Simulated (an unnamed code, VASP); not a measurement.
## TiSi2: VASP beside the unnamed code

Aim: how closely do two programs agree when they are given the same cell, functional and k mesh? Of the first pair: The structure shown is the start of the unnamed-code relaxation below; VASP solves that cell, so the two are compared at the walk's first step.

Calculated with the unnamed code; plane waves, with VASP 6.6.1 beside it; LDA.

### Step 1. Starting point

The structure is orthorhombic, space group Cmcm (No. 63). The conventional cell has a = 3.528 Å, b = 13.475 Å, c = 3.571 Å, α = 90.00°, β = 90.00°, γ = 90.00°. Si has 2 Si at 2.40 Å and 6 Ti at 2.58 to 2.81 Å nearest. Nearest to Si lie 4 Si at 2.51 Å and 4 Ti at 2.66 Å. Ti has 10 Si at 2.58 to 2.81 Å nearest. Farther neighbours are not listed.

Coordinates:

```cif
data_structure
_symmetry_space_group_name_H-M 'P 1'
_symmetry_Int_Tables_number 1
_cell_length_a 6.9647
_cell_length_b 6.9647
_cell_length_c 3.5710
_cell_angle_alpha 90.000
_cell_angle_beta 90.000
_cell_angle_gamma 150.660
_cell_volume 84.88
loop_
_atom_site_label
_atom_site_type_symbol
_atom_site_fract_x
_atom_site_fract_y
_atom_site_fract_z
_atom_site_occupancy
Si1 Si 0.55934 0.44066 0.75000 1
Si2 Si 0.44066 0.55934 0.25000 1
Si3 Si 0.24967 0.75033 0.75000 1
Si4 Si 0.75033 0.24967 0.25000 1
Ti5 Ti 0.89709 0.10291 0.75000 1
Ti6 Ti 0.10291 0.89709 0.25000 1
```

### Step 2. The unnamed code: relaxation, LDA

The unnamed code runs on its PAW soft_1 files.

The two programs are compared at the cell with which this relaxation starts, whose forces are those of its first step.

File input.yaml:

```yaml
crystal:
  lattice:
    - [1.7638156205, -6.7376930001, 0.0]
    - [1.7638156205, 6.7376930001, 0.0]
    - [0.0, 0.0, 3.5710420748]
  atoms:
    - { symbol: Si, position: [0.5593422781, 0.4406577219, 0.75] }
    - { symbol: Si, position: [0.4406577219, 0.5593422781, 0.25] }
    - { symbol: Si, position: [0.2496670704, 0.7503329296, 0.75] }
    - { symbol: Si, position: [0.7503329296, 0.2496670704, 0.25] }
    - { symbol: Ti, position: [0.8970888433, 0.1029111567, 0.75] }
    - { symbol: Ti, position: [0.1029111567, 0.8970888433, 0.25] }
kpoints:
  mp_grid: { grid: [12, 12, 12] }
hamiltonian:
  xc: lda
  pseudopotentials: { kind: paw, paw: { folder: soft_1 }, xc_functional: pbe }
scf:
  occupations: { method: methfessel_paxton, width: 0.2 }
output:
  forces: true
  stress: true
  eigenvalues: true
relax:
  adjacent_minimum: "off"
  f_tol: 0.001
  max_steps: 60
  cell: { stress_tol: 0.01, fix: [volume] }
```

The run is started by

```
> dft run input.yaml --threads 4 --pin off --max-ram 16384MiB --backend cpu --events-out ev --progress --plain --runs-dir out
```

Numbers of over 12 decimals in the logs are rounded to 6 here.

What it wrote:

```text
Engine: dft, x86_64-unknown-linux-gnu
Pseudopotentials: kind: paw
Pseudopotential: Si, paw, valence charge 4, recommended cutoff 420 eV (normal), soft_1/Si.paw
Pseudopotential: Ti, paw, valence charge 12, recommended cutoff 420 eV (normal), soft_1/Ti.paw
Functional definition: SPW92
  exchange = slater_x
  correlation = pw_c
Crystal: 6 atoms, lattice volume = 84.877 Å³
Basis set: ecut = 420 eV, 1669 PW (Γ)
Bands: 26, of which v1, the nominal top of the filled ones, is band 20 counted from 1 (19 counted from 0)
Symmetry: 8 space group operations
Space group: Cmcm (ITA 63), of the structure as read, at distance tolerance 4.4e-5 Å
k-points: 301 of 1728
Non-local potential: Si, projectors of the file, l = 0: 2, l = 1: 2, l = 2: 1
Non-local potential: Ti, projectors of the file, l = 0: 3, l = 1: 2, l = 2: 3, l = 3: 1
PAW form: soft (Blöchl's): semilocal exchange-correlation on the pseudo side does not see the compensation charge
PAW frozen core: Si, regenerated for the run's functional, and the local potential with it (the file was generated under x = pbe(κ = 0.804, μ = 0.219515), c = pbe(β = 0.066725))
PAW frozen core: Ti, regenerated for the run's functional, and the local potential with it (the file was generated under x = pbe(κ = 0.804, μ = 0.219515), c = pbe(β = 0.066725))
PAW one-centre angular grid: Si, 110 points (default); XC on 64 Gauss nodes
PAW one-centre angular grid: Ti, 590 points (default); XC on 64 Gauss nodes
Initial density: superposition of atomic densities (chi_scale 0.1, normalization cell, long waves kept (reshape's long-wave potential 0.03 eV rms))
Initial wavefunctions: pseudopotential atomic-orbital guess
Functional: x = slater, c = lda
SCF iter   1: F=—  HF=-7339.853067 eV  |F-HF|=—  |Δ(HF+E_count)|=         —  Δρ=3.54e-2  dr2=2.62e0  ethr=3.10e-3  ⟨swp⟩=5.9  Hψ=35184  notcnv=0
preconditioner: auto → Kerker (q_TF=auto, 2.407 Å⁻¹)  [metal: Δε(μ)=0.006 eV  Ē_g=6.289 eV  σ=0.200 eV  W_gap=0.02  n_scr=18 (ndim 8)  ℏωp=19.7 eV  f_vac=0.000  D(μ)=1.75/eV (n_scr^D=10)]
SCF iter   2: F=—  HF=-7339.478680 eV  |F-HF|=—  |Δ(HF+E_count)|=   3.74e-1  S|Δr|=    0.00e0  Δρ=2.17e-2  dr2=9.83e-1  ethr=3.10e-3  ⟨swp⟩=1.3  Hψ=10381  notcnv=0  defer=15
SCF iter   3: F=—  HF=-7339.241239 eV  |F-HF|=—  |Δ(HF+E_count)|=   2.37e-1  S|Δr|=    0.00e0  Δρ=3.00e-3  dr2=1.75e-2  ethr=2.46e-3  ⟨swp⟩=2.2  Hψ=12049  notcnv=0  defer=18
SCF iter   4: F=—  HF=-7339.238113 eV  |F-HF|=—  |Δ(HF+E_count)|=   3.13e-3  S|Δr|=    0.00e0  Δρ=1.15e-3  dr2=1.52e-3  ethr=4.37e-5  ⟨swp⟩=2.1  Hψ=12446  notcnv=0  defer=122
SCF iter   5: F=—  HF=-7339.237810 eV  |F-HF|=—  |Δ(HF+E_count)|=   3.03e-4  S|Δr|=    0.00e0  Δρ=2.39e-4  dr2=9.48e-5  ethr=3.81e-6  ⟨swp⟩=2.0  Hψ=9688  notcnv=0  defer=122
SCF iter   6: F=—  HF=-7339.237790 eV  |F-HF|=—  |Δ(HF+E_count)|=   2.05e-5  S|Δr|=    0.00e0  Δρ=4.90e-5  dr2=1.79e-6  ethr=2.37e-7  ⟨swp⟩=2.1  Hψ=10426  notcnv=0  defer=150
SCF iter   7: F=-7339.237789 eV  HF=-7339.237789 eV  |F-HF|=4.19e-8  |Δ(HF+E_count)|=   6.17e-7  S|Δr|=    0.00e0  Δρ=1.11e-5  dr2=5.88e-8  ethr=2.50e-10  ⟨swp⟩=6.3  Hψ=39714  notcnv=0
SCF 1 converged in 7 iterations: F = -7339.237789 eV  dr2 = 5.88e-8
  greatest PAW one-centre occupation: 0.998 electrons in one spin orbital (limit 2), on the Ti atom at site 5 (counted from 0), in its partial waves of l = 0
relax step   1: F+E_penalty+E_count = -7339.23778904 eV  Δ(F+E_penalty+E_count) = +0.000e0 eV  max|allowed force component| = 5.632e-2 eV/Å  Δτ_max = 0.0000 Å  P = -5.407 GPa  Ω = 84.877 Å³  fix = [volume]  reactions: volume -5.407 GPa  (7 SCF iters, dr2 threshold 1.00e-7 eV, accepted)
[...]
relax step   5: F+E_penalty+E_count = -7339.23898551 eV  Δ(F+E_penalty+E_count) = -1.990e-5 eV  max|allowed force component| = 1.157e-3 eV/Å  Δτ_max = 0.0013 Å  P = -5.175 GPa  Ω = 84.877 Å³  energy of the carried Pulay correction = +3.392e-18 eV  fix = [volume]  reactions: volume -5.175 GPa  (7 SCF iters, accepted)
[...]
relax step   6: F+E_penalty+E_count = -7339.23898587 eV  Δ(F+E_penalty+E_count) = -3.644e-7 eV  max|allowed force component| = 1.981e-4 eV/Å  Δτ_max = 0.0001 Å  P = -5.176 GPa  Ω = 84.877 Å³  energy of the carried Pulay correction = -1.696e-18 eV  fix = [volume]  reactions: volume -5.176 GPa  (4 SCF iters, dr2 threshold 4.13e-10 eV, accepted)
[...]
relax step   7: F+E_penalty+E_count = -7339.23898462 eV  Δ(F+E_penalty+E_count) = +1.247e-6 eV  max|allowed force component| = 2.204e-4 eV/Å  Δτ_max = 0.0000 Å  P = -5.176 GPa  Ω = 84.877 Å³  fix = [volume]  reactions: volume -5.176 GPa  stress off target by 1.66e-3 GPa on what of the cell is left free  SCF on the basis re-selected at this cell (its energy is not comparable with the rows above)  (5 SCF iters)
basis re-selected at this cell: Δ(F+E_penalty+E_count) = +1.247e-6 eV, ΔP = -0.000 GPa vs the last step (what re-selecting the basis moved, of the pressure what is left beyond the Pulay correction that the steps carried, after the strain that the cell walked since its last selection, with what the two solves' SCF thresholds leave and, on support functions, any second-order correction that the steps lacked; it is no m [...]
SCF converged after 5 iterations
Stability not checked: this state was not tested for a lower state beside it, because cold or Methfessel-Paxton smearing, or corrected tetrahedra, fill the levels in a way that the test cannot read (fill_not_monotonic; see scf.lower_state_search)
Free energy (F): -7339.238985 eV
Harris-Foulkes:  -7339.238985 eV  (|F-HF|=1.82e-12)
Internal energy: -7339.239245 eV  (E = F + TS)
E sigma→0 (E₀):  -7339.239050 eV
Entropy (-TS):   0.000261 eV (0.043 meV/atom)
Fermi energy:    12.672787 eV
Step filling:    the computed levels leave a gap of 0.0013 eV = 0.0 smearing widths at the electron count; against every level under it full and every level over it empty, smearing changes F+E_penalty+E_count by -0.026 meV and its σ→0 estimate by -0.092 meV
--- Per-component energies (eV) ---
  E_band       = -228.138941
  E_kinetic    = 736.658376
  E_local      = -2187.161063  (includes V_loc(G=0)·N_el)
  E_nonlocal   = 225.298345
  E_hartree    = 923.382357
  E_xc         = -461.569355
  E_vxc        = -491.843648  (∫ρ·V_xc dr)
  E_paw        = -3927.844077  (= ΣΔE_a)
  E_vpaw       = -357.855637  (= ΣTr[D̂ρ^β])
  E_aug_tail   = -0.000028  (compensation charges beyond the density's cutoff)
  E_ewald      = -2648.993025
  E_core_change = 0.989225  (= ΣΔE_core)
  E_smearing   = 0.000261  (= −TS)
  E_closure    = 0.000000  (closes the sum)
  Σ components = -7339.238985   (vs F -7339.238985, Δ=0.00e0)
--- Forces (eV/Å), atoms counted from 1 ---
  atom   1  Si     0.00000000     0.00003538     0.00000000
  atom   2  Si     0.00000000    -0.00003538    -0.00000000
  atom   3  Si     0.00000000    -0.00008782    -0.00000000
  atom   4  Si     0.00000000     0.00008782     0.00000000
  atom   5  Ti     0.00000000     0.00022040    -0.00000000
  atom   6  Ti     0.00000000    -0.00022040     0.00000000
  max |Σ_I F_I| component: 5.42e-20 eV/Å
--- Stress (GPa, compression-positive) ---
       -5.174138       0.000000       0.000000
        0.000000      -5.177315      -0.000000
        0.000000      -0.000000      -5.175932
  P = ⅓ Tr σ = -5.1758 GPa (-51.758 kbar)
--- Band table (eV; the first three rows and the last of 301) ---
  k-point 0: bands = [... 16 lower, 10.5256, 10.6317, 10.6808, 13.1629, 13.4052, 13.5032, 13.5624, 14.0797, ... 2 higher]
  k-point 1: bands = [... 16 lower, 10.5462, 10.6718, 10.9163, 12.9844, 13.2833, 13.4416, 13.6892, 14.3266, ... 2 higher]
  k-point 2: bands = [... 16 lower, 10.6394, 10.7572, 11.5350, 12.6239, 13.0325, 13.1986, 14.1244, 14.3833, ... 2 higher]
  k-point 300: bands = [... 16 lower, 10.6780, 10.6780, 11.8307, 11.8307, 13.1466, 13.1466, 14.3108, 14.3108, ... 2 higher]
--- Relaxed structure (6 steps of the walk, 5 accepted, 1 SCFs on fresh bases) ---
  F+E_penalty+E_count = -7339.23898462 eV   max|allowed force component| = 2.204e-4 eV/Å   (the final SCF, on the basis selected at the relaxed cell)
  cell:  # Å, volume = 84.8769 Å³
    - [1.761664, -6.759192, 0.0]
    - [1.761664, 6.759192, 0.0]
    - [0.0, 0.0, 3.564031]
  atoms:
    - { symbol: Si, position: [0.558864, 0.441136, 0.75] }
    - { symbol: Si, position: [0.441136, 0.558864, 0.25] }
    - { symbol: Si, position: [0.249734, 0.750266, 0.75] }
    - { symbol: Si, position: [0.750266, 0.249734, 0.25] }
    - { symbol: Ti, position: [0.896663, 0.103337, 0.75] }
    - { symbol: Ti, position: [0.103337, 0.896663, 0.25] }
```

It took 54 s on 4 threads of Intel Xeon Platinum 8259CL at 2.50GHz (Skylake/Cascade Lake), shared host; peak memory 0.86 GiB.

Reading the cycles: dr2 is the Hartree energy of the density residual (eV), the measure of convergence; HF is the Harris–Foulkes estimate of the energy, which meets the free energy F at convergence.

### Step 3. VASP: single point, LDA, start cell, pair 1

The same cell, functional (in two slightly different forms), mesh and smearing now go to VASP, with its own data sets.

Lines of VASP's logs that name or quote its potential files are left out.

File INCAR:

```
SYSTEM = TiSi2
PREC = Accurate
ENCUT = 400
EDIFF = 1E-06
NELM = 120
ISMEAR = 1
SIGMA = 0.2
LREAL = .FALSE.
ALGO = Normal
GGA = CA
NBANDS = 26
LASPH = .TRUE.
LORBIT = 11
LWAVE = .FALSE.
LCHARG = .FALSE.
ISIF = 2
GGA_COMPAT = .FALSE.
KPAR = 2
```

File POSCAR:

```
TiSi2
1.0
    1.7638160000     -6.7376930000      0.0000000000
    1.7638160000      6.7376930000      0.0000000000
    0.0000000000      0.0000000000      3.5710420000
Si Ti
4 2
Direct
    0.5593422704      0.4406577296      0.7500001400
    0.4406577296      0.5593422704      0.2500001400
    0.2496670596      0.7503329404      0.7500001400
    0.7503329404      0.2496670596      0.2500001400
    0.8970888107      0.1029111893      0.7500001400
    0.1029111893      0.8970888107      0.2500001400
```

File KPOINTS:

```
Automatic mesh
0
Gamma
12 12 12
0 0 0
```

PAW data sets: Si and Ti_sv (LDA family, release 64).

The run is started by

```
> mpirun -np 2 vasp_std
```

What it wrote:

```text
[banner, memory and clock lines left out]
running    2 mpi-ranks, on    1 nodes
 distrk:  each k-point on    1 cores,    2 groups
 distr:  one band on    1 cores,    1 groups

 POSCAR found type information on POSCAR SiTi
 POSCAR found :  2 types and       6 ions
 LDA part: xc-table for (Slater(with rela. corr.)+CA(PZ))
 , standard interpolation
 POSCAR, INCAR and KPOINTS ok, starting setup
 FFT: planning ... GRIDC
 FFT: planning ... GRID_SOFT
 FFT: planning ... GRID
 WAVECAR not read
 entering main loop
       N       E                     dE             d eps       ncg     rms          rms(c)
DAV:   1     0.339568831286E+03    0.33957E+03   -0.16671E+04 15692   0.136E+03
DAV:   2    -0.469195572816E+01   -0.34426E+03   -0.33823E+03 15754   0.415E+02
DAV:   3    -0.457013140279E+02   -0.41009E+02   -0.40435E+02 27376   0.119E+02
DAV:   4    -0.486276647731E+02   -0.29264E+01   -0.29124E+01 21480   0.294E+01
DAV:   5    -0.487987275550E+02   -0.17106E+00   -0.17099E+00 24650   0.625E+00    0.187E+01
DAV:   6    -0.458865261458E+02    0.29122E+01   -0.46197E+01 22218   0.463E+01    0.780E+00
DAV:   7    -0.450668820602E+02    0.81964E+00   -0.12081E+01 21198   0.243E+01    0.556E+00
DAV:   8    -0.449518151572E+02    0.11507E+00   -0.99965E-01 21010   0.707E+00    0.873E-01
DAV:   9    -0.449508565324E+02    0.95862E-03   -0.62723E-02 23074   0.182E+00    0.601E-01
DAV:  10    -0.449510848678E+02   -0.22834E-03   -0.10117E-02 22780   0.790E-01    0.184E-01
DAV:  11    -0.449510170012E+02    0.67867E-04   -0.17031E-03 21674   0.284E-01    0.310E-02
DAV:  12    -0.449510094447E+02    0.75565E-05   -0.18344E-04 21492   0.981E-02    0.870E-03
DAV:  13    -0.449510081655E+02    0.12793E-05   -0.73144E-06 18696   0.239E-02    0.282E-03
DAV:  14    -0.449510081267E+02    0.38777E-07   -0.19918E-06 14840   0.107E-02
   1 F= -.44951008E+02 E0= -.44951042E+02  d E =0.100317E-03
```

Parts of OUTCAR (step 3):

```text
ion  position               nearest neighbor table
   1  0.559  0.441  0.750-   2 2.40   2 2.40   6 2.58   6 2.58   6 2.58   6 2.58   5 2.81   5 2.81
                             3 3.11   3 3.11   4 3.13   4 3.13
   2  0.441  0.559  0.250-   1 2.40   1 2.40   5 2.58   5 2.58   5 2.58   5 2.58   6 2.81   6 2.81
                             4 3.11   4 3.11   3 3.13   3 3.13
   3  0.250  0.750  0.750-   4 2.51   4 2.51   4 2.51   4 2.51   5 2.66   5 2.66   6 2.66   6 2.66
                             1 3.11   1 3.11   2 3.13   2 3.13
   4  0.750  0.250  0.250-   3 2.51   3 2.51   3 2.51   3 2.51   6 2.66   6 2.66   5 2.66   5 2.66
                             2 3.11   2 3.11   1 3.13   1 3.13
   5  0.897  0.103  0.750-   2 2.58   2 2.58   2 2.58   2 2.58   3 2.66   3 2.66   4 2.66   4 2.66
                             1 2.81   1 2.81
   6  0.103  0.897  0.250-   1 2.58   1 2.58   1 2.58   1 2.58   4 2.66   4 2.66   3 2.66   3 2.66
                             2 2.81   2 2.81

  LATTYP: Found a base centered orthorhombic cell.
 ALAT       =     3.5276320000
 B/A-ratio  =     3.8199523080
 C/A-ratio  =     1.0123057054

 Subroutine GETGRP returns: Found  8 space group operations
 (whereof  4 operations were pure point group operations)

The static configuration has the point symmetry C_2h.
 The point group associated with its full space group is D_2h.

 Found    301 irreducible k-points:

   k-points           NKPTS =    301   k-points in BZ     NKDIM =    301   number of bands    NBANDS=     26

   dimension x,y,z NGX =    48 NGY =   48 NGZ =   24
   dimension x,y,z NGXF=    96 NGYF=   96 NGZF=   48

   ENCUT  =  400.0 eV  29.40 Ry    5.42 a.u.  11.36 11.36  5.82*2*pi/ulx,y,z

   NELECT =      40.0000    total number of electrons

 k-points in reciprocal lattice and weights: Automatic mesh
   0.00000000  0.00000000  0.00000000       0.001
   0.08333333 -0.00000000  0.00000000       0.002
   0.16666667 -0.00000000  0.00000000       0.002
   0.25000000 -0.00000000  0.00000000       0.002
   0.33333333 -0.00000000  0.00000000       0.002
   0.41666667 -0.00000000  0.00000000       0.002
   0.50000000 -0.00000000  0.00000000       0.001
   0.08333333  0.08333333  0.00000000       0.001
   0.16666667  0.08333333  0.00000000       0.002
[...]
-0.41666667  0.41666667  0.50000000       0.001
   0.50000000  0.50000000  0.50000000       0.001

 average (electrostatic) potential at core
       1 -80.7177       2 -80.7177       3 -80.8029       4 -80.8029       5 -70.2410
       6 -70.2410

 E-fermi :  10.4479

 k-point     1 :       0.0000    0.0000    0.0000
  band No.  band energies     occupation
    ...
     15       7.9357      2.00000
     16       7.9627      2.00000
     17       8.3115      2.00000
     18       8.4324      2.00000
     19       8.4644      2.00000
     20      10.9114     -0.00503
     21      11.1732     -0.00000
     22      11.2628     -0.00000
     23      11.3331     -0.00000
     24      11.8257     -0.00000
    ...

 k-point     2 :       0.0833   -0.0000    0.0000
  band No.  band energies     occupation
    ...
     15       7.6561      2.00000
     16       7.9111      2.00000
     17       8.1176      2.00000
     18       8.7366      2.00000
     19       8.7528      2.00000
     20      10.9225     -0.00401
     21      10.9997     -0.00067
     22      11.2626     -0.00000
     23      11.3555     -0.00000
     24      11.7146     -0.00000
    ...

 k-point     3 :       0.1667   -0.0000    0.0000
  band No.  band energies     occupation
    ...
     16       7.8271      2.00000
     17       8.0133      2.00000
     18       8.9512      2.00000
     19       9.1145      2.00000
     20      10.3966      1.41847
     21      11.0643     -0.00012
     22      11.3093     -0.00000
     23      11.4611     -0.00000
     24      11.5578     -0.00000
     25      12.0494     -0.00000
    ...

  Total       -2.8760529     -2.6797256     -3.0562970      0.0000000      0.0000000      0.0000000
  in kB      -54.2897700    -50.5838014    -57.6921449      0.0000000      0.0000000      0.0000000
  external PRESSURE =     -54.1885721 kB  Pullay stress =       0.0000000 kB

  energy-cutoff  :      400.00
  volume of cell :       84.88
      direct lattice vectors                 reciprocal lattice vectors
     1.763816000 -6.737693000  0.000000000     0.283476281 -0.074209377  0.000000000
     1.763816000  6.737693000  0.000000000     0.283476281  0.074209377  0.000000000
     0.000000000  0.000000000  3.571042000     0.000000000  0.000000000  0.280030310

 POSITION                                       TOTAL-FORCE (eV/Angst)
 -----------------------------------------------------------------------------------
      1.76382     -0.79966      2.67828         0.000000      0.061057      0.000000
      1.76382      0.79966      0.89276         0.000000     -0.061057      0.000000
      1.76382      3.37333      2.67828         0.000000     -0.004942      0.000000
      1.76382     -3.37333      0.89276         0.000000      0.004942      0.000000
      1.76382     -5.35093      2.67828         0.000000      0.050760      0.000000
      1.76382      5.35093      0.89276         0.000000     -0.050760      0.000000
 -----------------------------------------------------------------------------------
    total drift:                               -0.000000      0.000000     -0.000910

  FREE ENERGIE OF THE ION-ELECTRON SYSTEM (eV)
  ---------------------------------------------------
  free  energy   TOTEN  =       -44.9510081267 eV

  energy  without entropy=      -44.9511084435  energy(sigma->0) =      -44.95104157

 total charge
# of ion       s       p       d       tot
------------------------------------------
    1        0.778   0.920   0.000   1.698
    2        0.778   0.920   0.000   1.698
    3        0.756   0.895   0.000   1.652
    4        0.756   0.895   0.000   1.652
    5        2.163   6.142   2.135  10.440
    6        2.163   6.142   2.135  10.440
--------------------------------------------------
tot          7.395  15.916   4.269  27.580

[... 3 further parts left out ...]
```

The run ends at a pressure of -5.42 GPa, with forces up to 0.061 eV/Å.

### Step 4. Differences

Known differences besides the potentials themselves: the two LDA forms differ slightly; the cutoff is 420 eV in the unnamed code and 400 eV in VASP; VASP's log shows a relativistic correction to its local exchange, the unnamed code's none. Total energies have different zeros and are not compared.

Forces (eV/Å; atoms numbered as in POSCAR):

```
atom       unnamed x, y, z          VASP x, y, z
 Si1   0.000, 0.056, 0.000   0.000, 0.061, 0.000
 Si2  0.000, -0.056, 0.000  0.000, -0.061, 0.000
 Si3  0.000, -0.005, 0.000  0.000, -0.005, 0.000
 Si4   0.000, 0.005, 0.000   0.000, 0.005, 0.000
 Ti5   0.000, 0.053, 0.000   0.000, 0.051, 0.000
 Ti6  0.000, -0.053, 0.000  0.000, -0.051, 0.000
```

The forces differ by 1.7 meV/Å r.m.s., which is 6.4 % of the r.m.s. force of 0.027 eV/Å (both taken over all components).

### Step 5. The unnamed code: relaxation, LDA

This run makes the geometry at which the two programs are then compared.

The structure compared here is the end of the unnamed-code relaxation.

This is the run of step 2 again, met here at its other cell.

(Continued in part 2 of 2.)

[Lines on the potential files, build, host, timing and source positions are cut from VASP's logs without a mark.]

[Logs are printed without paths, hosts, clocks, repeated set-up lines and the standing remarks that a program may print on its own settings, such as how far it seeks lower states.]

[Hosts, paths, dates, database ids (printed as entryN), source tags and the programs' standing remarks are cut or masked in the printed files.]

[VASP runs that did not converge can be left out without a line of their own.]
